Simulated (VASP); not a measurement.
# GdIn (Pm-3m) in VASP: single point with PBEsol

Aim: the single point of GdIn with PBEsol.

Program: VASP 6.6.1. These are calculated values, not measurements. Logs are shortened: lines on timing, memory, paths and dates and some standing lists are left out, and cuts for length are marked.

## Step 1: The cell of the first run

The structure is cubic, space group Pm-3m (No. 221). Conventional cell: a = 3.830 Å, b = 3.830 Å, c = 3.830 Å, α = 90.00°, β = 90.00°, γ = 90.00°. Gd (site symmetry m-3m) has 8 In at 3.32 Å and 6 Gd at 3.83 Å within 4.4 Å. In (site symmetry m-3m) has 8 Gd at 3.32 Å and 6 In at 3.83 Å within 4.4 Å.

## Step 2: Single point, PBEsol, collinear spin, antiferromagnetic start

File INCAR:

```
SYSTEM = GdIn
PREC = Accurate ; ENCUT = 600
EDIFF = 1E-6 ; ISMEAR = 0
SIGMA = 0.05 ; LREAL = .False.
LASPH = .True. ; NELM = 200
ALGO = Normal ; ISIF = 2
LWAVE = .False. ; LCHARG = .False.
ISPIN = 2 ; MAGMOM = 8.4 -8.4 0 0
LORBIT = 11 ; LMAXMIX = 6
GGA = PS ; NBANDS = 43
GGA_COMPAT = .False.
```

File KPOINTS:

```
regular mesh
0
Gamma
  7 7 4
  0 0 0
```

File POSCAR:

```
GdIn
1.0
    3.8300000000      0.0000000000      0.0000000000
    0.0000000000      3.8300000000      0.0000000000
    0.0000000000      0.0000000000      7.6600000000
Gd In
2 2
Direct
    0.0000000000      0.0000000000      0.0000000000
    0.0000000000      0.0000000000      0.5000000000
    0.5000000000      0.5000000000      0.2500000000
    0.5000000000      0.5000000000      0.7500000000
```

Potentials or basis: VASP PAW PBE potentials, release 64 (Gd, In_d).

Command:

```sh
$ cat potpaw_PBE.64/Gd/POTCAR potpaw_PBE.64/In_d/POTCAR > POTCAR
$ mpirun -np 1 vasp_std > vasp.out
```

OUTCAR:

```text
SYSTEM = GdIn
   PREC = Accurate
   ENCUT = 600
   EDIFF = 1E-6
   ISMEAR = 0
   LREAL = .False.
   LASPH = .True.
   NELM = 200
   ISIF = 2
   ISPIN = 2
   LORBIT = 11
   GGA = PS

 ion  position               nearest neighbor table
   1  0.000  0.000  0.000-   3 3.32   4 3.32   3 3.32   4 3.32   3 3.32   4 3.32   3 3.32   4 3.32

   2  0.000  0.000  0.500-   3 3.32   4 3.32   3 3.32   4 3.32   3 3.32   4 3.32   3 3.32   4 3.32

   3  0.500  0.500  0.250-   1 3.32   2 3.32   1 3.32   2 3.32   1 3.32   2 3.32   1 3.32   2 3.32
                             4 3.83   4 3.83
   4  0.500  0.500  0.750-   1 3.32   2 3.32   1 3.32   2 3.32   1 3.32   2 3.32   1 3.32   2 3.32
                             3 3.83   3 3.83

  LATTYP: Found a simple tetragonal cell.
 ALAT       =     3.8300000000
 C/A-ratio  =     2.0000000000

  Lattice vectors:

 A1 = (   3.8300000000,   0.0000000000,   0.0000000000)
 A2 = (   0.0000000000,   3.8300000000,   0.0000000000)
 A3 = (   0.0000000000,   0.0000000000,   7.6600000000)

Analysis of symmetry for initial positions (statically):
=====================================================================
 Subroutine PRICEL returns following result:

  LATTYP: Found a simple cubic cell.
 ALAT       =     3.8300000000
[... 12 lines left out ...]
 Subroutine GETGRP returns: Found 16 space group operations
 (whereof 16 operations were pure point group operations)
 out of a pool of 16 trial point group operations.

The static configuration has the point symmetry D_4h.

Analysis of symmetry for dynamics (positions and initial velocities):
=====================================================================
 Subroutine PRICEL returns following result:

  LATTYP: Found a simple cubic cell.
 ALAT       =     3.8300000000
[... 12 lines left out ...]
 Subroutine GETGRP returns: Found 16 space group operations
 (whereof 16 operations were pure point group operations)
 out of a pool of 16 trial point group operations.

The dynamic configuration has the point symmetry D_4h.

Analysis of structural, dynamic, and magnetic symmetry:
=====================================================================
 Subroutine PRICEL returns following result:

  LATTYP: Found a simple cubic cell.
 ALAT       =     3.8300000000
[... 12 lines left out ...]
 Subroutine GETGRP returns: Found 16 space group operations
 (whereof 16 operations were pure point group operations)
 out of a pool of 16 trial point group operations.

The overall configuration has the point symmetry D_4h.

 Subroutine INISYM returns: Found 16 space group operations
 (whereof 16 operations are pure point group operations),
 and found     2 'primitive' translations

----------------------------------------------------------------------------------------

                                     Primitive cell

  volume of cell :      56.1819

  direct lattice vectors                    reciprocal lattice vectors
     3.830000000  0.000000000  0.000000000     0.261096606  0.000000000  0.000000000
     0.000000000  3.830000000  0.000000000     0.000000000  0.261096606  0.000000000
     0.000000000  0.000000000  3.830000000     0.000000000  0.000000000  0.261096606

  length of vectors
     3.830000000  3.830000000  3.830000000     0.261096606  0.261096606  0.261096606

  position of ions in fractional coordinates (direct lattice)
     0.000000000  0.000000000  0.000000000
     0.500000000  0.500000000  0.500000000

  ion indices of the primitive-cell ions
   primitive index   ion index
                 1           1
                 2           3

----------------------------------------------------------------------------------------

 KPOINTS: regular mesh

Automatic generation of k-mesh.
 Grid dimensions read from file:
 generate k-points for:    7    7    4

 Generating k-lattice:

  Cartesian coordinates                     Fractional coordinates (reciprocal lattice)
     0.037299515  0.000000000  0.000000000     0.142857143  0.000000000  0.000000000
     0.000000000  0.037299515  0.000000000     0.000000000  0.142857143  0.000000000
     0.000000000  0.000000000  0.032637076     0.000000000  0.000000000  0.250000000

  Length of vectors
     0.037299515  0.037299515  0.032637076

  Shift w.r.t. Gamma in fractional coordinates (k-lattice)
     0.000000000  0.000000000  0.000000000

 Subroutine IBZKPT returns following result:
 ===========================================

 Found     30 irreducible k-points:

 Following reciprocal coordinates:
            Coordinates               Weight
  0.000000  0.000000  0.000000      1.000000
  0.142857  0.000000  0.000000      4.000000
  0.285714  0.000000  0.000000      4.000000
  0.428571  0.000000  0.000000      4.000000
  0.142857  0.142857  0.000000      4.000000
  0.285714  0.142857  0.000000      8.000000
[... 16 lines left out ...]
  0.285714  0.000000  0.500000      4.000000
  0.428571  0.000000  0.500000      4.000000
 [... further k-points ...]
   k-points           NKPTS =     30   k-points in BZ     NKDIM =     30   number of bands    NBANDS=     43
   number of dos      NEDOS =    301   number of ions     NIONS =      4
   total plane-waves  NPLWV =  65536
   dimension x,y,z NGX =    32 NGY =   32 NGZ =   64
   dimension x,y,z NGXF=    64 NGYF=   64 NGZF=  128
   ions per type =               2   2
   NGX,Y,Z   is equivalent  to a cutoff of  13.89, 13.89, 13.89 a.u.
   NGXF,Y,Z  is equivalent  to a cutoff of  27.78, 27.78, 27.78 a.u.
 SYSTEM =  GdIn
   PREC   = accura    normal or accurate (medium, high low for compatibility)
   ISTART =      0    job   : 0-new  1-cont  2-samecut
   ICHARG =      2    charge: 1-file 2-atom 10-const
   ISPIN  =      2    spin polarized calculation?
   LNONCOLLINEAR =      F non collinear calculations
   LSORBIT =      F    spin-orbit coupling
   LASPH  =      T    aspherical Exc in radial PAW
   ENCUT  =  600.0 eV  44.10 Ry    6.64 a.u.   7.65  7.65 15.30*2*pi/ulx,y,z
   NELM   =    200;   NELMIN=  2; NELMDL= -5     # of ELM steps
   EDIFF  = 0.1E-05   stopping-criterion for ELM
   LREAL  =      F    real-space projection
   EDIFFG = 0.1E-04   stopping-criterion for IOM
   NSW    =      0    number of steps for IOM
   IBRION =     -1    ionic relax: 0-MD 1-quasi-New 2-CG
   NFREE  =      0    steps in history (QN), initial steepest desc. (CG)
   ISIF   =      2    stress and relaxation
   ISYM   =      2    0-nonsym 1-usesym 2-fastsym
   POTIM  = 0.5000    time-step for ionic-motion
   TEBEG  =    0.0;   TEEND  =   0.0 temperature during run
   PSTRESS=    0.0 pullay stress
   NELECT =      62.0000    total number of electrons
   NUPDOWN=      -1.0000    fix difference up-down
   EMIN   =  10.00;   EMAX   =-10.00  energy-range for DOS
   EFERMI =   0.00;   METHOD = LEGACY
   ISMEAR =     0;   SIGMA  =   0.05  broadening in eV -4-tet -1-fermi 0-gaus
   EFERMI_NEDOS =   21; number of points for ismear=-14 and -15
   IALGO  =     38    algorithm
   IMIX   =      4    mixing-type and parameters
     AMIX     =   0.40;   BMIX     =  1.00
     AMIX_MAG =   1.60;   BMIX_MAG =  1.00
  volume/ion in A,a.u.               =      28.09       189.57
  Fermi-wavevector in a.u.,A,eV,Ry     =   1.342755  2.537438 24.531164  1.802990
  Thomas-Fermi vector in A             =   2.470883
   LORBIT       =     11    0 simple, 1 ext, 2 COOP (PROOUT), +10 PAW based schemes
   GGA     = PS    functional components
   LHFCALC =     F    Hartree Fock is set to
   AEXX    =    0.0000 exact exchange contribution
   IVDW    =     0    specifies the selected vdW correction
   LEPSILON=     F    determine dielectric tensor
   LRPA    =     F    only Hartree local field effects (RPA)
 spin polarized calculation
 Gauss-broadening in eV      SIGMA  =   0.05
  energy-cutoff  :      600.00
  volume of cell :      112.36
 maximum number of plane-waves:      3776
 NGX is ok and might be reduce to    32
   NGX = 15   NGY = 15   NGZ = 31

 number of electron      62.0000010 magnetization       0.0000000

 number of electron      62.0000010 magnetization      -0.0000000

 Free energy of the ion-electron system (eV)
  ---------------------------------------------------
  ext. energy  EPLUGINS =         0.00000000
  ---------------------------------------------------
  free energy    TOTEN  =       -32.11342309 eV

  energy without entropy =      -32.10815031  energy(sigma->0) =      -32.11078670

 E-fermi :   5.2472     XC(G=0): -10.4865

 val. band max:        5.2362032796   @ k =   0.4286   0.4286   0.5000
 cond. band min:       5.2503293059   @ k =   0.4286   0.1429   0.0000
 fundamental gap:      0.0141260262
 Fermi energy:         5.2472285103

 spin component 1

 k-point     1 :       0.0000    0.0000    0.0000
  band No.  band energies     occupation
      1     -40.0785      1.00000
      2     -36.9238      1.00000
      3     -17.5124      1.00000
      4     -17.3964      1.00000
      5     -17.3964      1.00000
      6     -15.2560      1.00000
[... 1093 lines left out ...]
     42       6.9726      0.00000
     43       7.8818      0.00000

 [... further k-points ...]

 spin component 2

 k-point     1 :       0.0000    0.0000    0.0000
  band No.  band energies     occupation
      1     -40.0785      1.00000
      2     -36.9238      1.00000
      3     -17.5124      1.00000
      4     -17.3964      1.00000
      5     -17.3964      1.00000
      6     -15.2560      1.00000
[... 1093 lines left out ...]
     42       6.9726      0.00000
     43       7.8818      0.00000

 [... further k-points ...]

------------------------ aborting loop because EDIFF is reached ----------------------------------------

  FORCE on cell =-STRESS in cart. coord.  units (eV):
  Direction    XX          YY          ZZ          XY          YZ          ZX
  --------------------------------------------------------------------------------------
  -------------------------------------------------------------------------------------
  Total       -3.1604113     -3.1604113     -2.6760440      0.0000000      0.0000000      0.0000000
  in kB      -45.0638065    -45.0638065    -38.1572896      0.0000000      0.0000000      0.0000000
  external PRESSURE =     -42.7616342 kB  Pullay stress =       0.0000000 kB

 VOLUME and BASIS-vectors are now :
 -----------------------------------------------------------------------------
  energy-cutoff  :      600.00
  volume of cell :      112.36
      direct lattice vectors                 reciprocal lattice vectors
     3.830000000  0.000000000  0.000000000     0.261096606  0.000000000  0.000000000
     0.000000000  3.830000000  0.000000000     0.000000000  0.261096606  0.000000000
     0.000000000  0.000000000  7.660000000     0.000000000  0.000000000  0.130548303

 POSITION                                       TOTAL-FORCE (eV/Angst)
 -----------------------------------------------------------------------------------
      0.00000      0.00000      0.00000         0.000000      0.000000     -0.000000
      0.00000      0.00000      3.83000         0.000000      0.000000      0.000000
      1.91500      1.91500      1.91500        -0.000000      0.000000     -0.000000
      1.91500      1.91500      5.74500        -0.000000      0.000000     -0.000000
 -----------------------------------------------------------------------------------
    total drift:                                0.000000     -0.000000     -0.000000

  FREE ENERGIE OF THE ION-ELECTRON SYSTEM (eV)
  ---------------------------------------------------
  free  energy   TOTEN  =       -32.1134230892 eV

  energy  without entropy=      -32.1081503095  energy(sigma->0) =      -32.11078670

 total charge

# of ion       s       p       d       f       tot
--------------------------------------------------
    1        2.034   5.573   0.532   7.025  15.164
    2        2.034   5.573   0.532   7.025  15.164
    3        0.926   0.703   9.828   0.000  11.457
    4        0.926   0.703   9.828   0.000  11.457
--------------------------------------------------
tot          5.920  12.551  20.720  14.051  53.243

 magnetization (x)

# of ion       s       p       d       f       tot
--------------------------------------------------
    1        0.002  -0.066   0.168   6.771   6.875
    2       -0.002   0.066  -0.168  -6.771  -6.875
    3        0.000   0.000   0.000   0.000   0.000
    4        0.000   0.000   0.000   0.000   0.000
--------------------------------------------------
tot          0.000   0.000   0.000   0.000   0.000
```

It took 24 min on 1 thread of Intel Xeon 8259CL, shared host; peak memory 0.49 GiB.

What came out:

```
Free energy                                           : -32.1134 eV
Pressure                                              : -4.3 GPa
Band gap on the k mesh                                : zero (filled and empty bands overlap)
Net moment                                            : 0.00 μB per cell
Site moments                                          : Gd +6.88, -6.88; In +0.00 μB
Valence electrons inside the program's atomic spheres : Gd 15.16; In 11.46
```

Caveat: the cell stands under tension; the antiferromagnetic order is the one typed at the start, and another may lie lower; the PAW data sets were made with another functional, which shifts forces and pressure a little; spin-orbit coupling is left out, which moves the levels of the heavy elements; semilocal functionals describe open f shells poorly, which spoils levels, moments and volumes. The state reached can hang on the start; a lower one may exist.
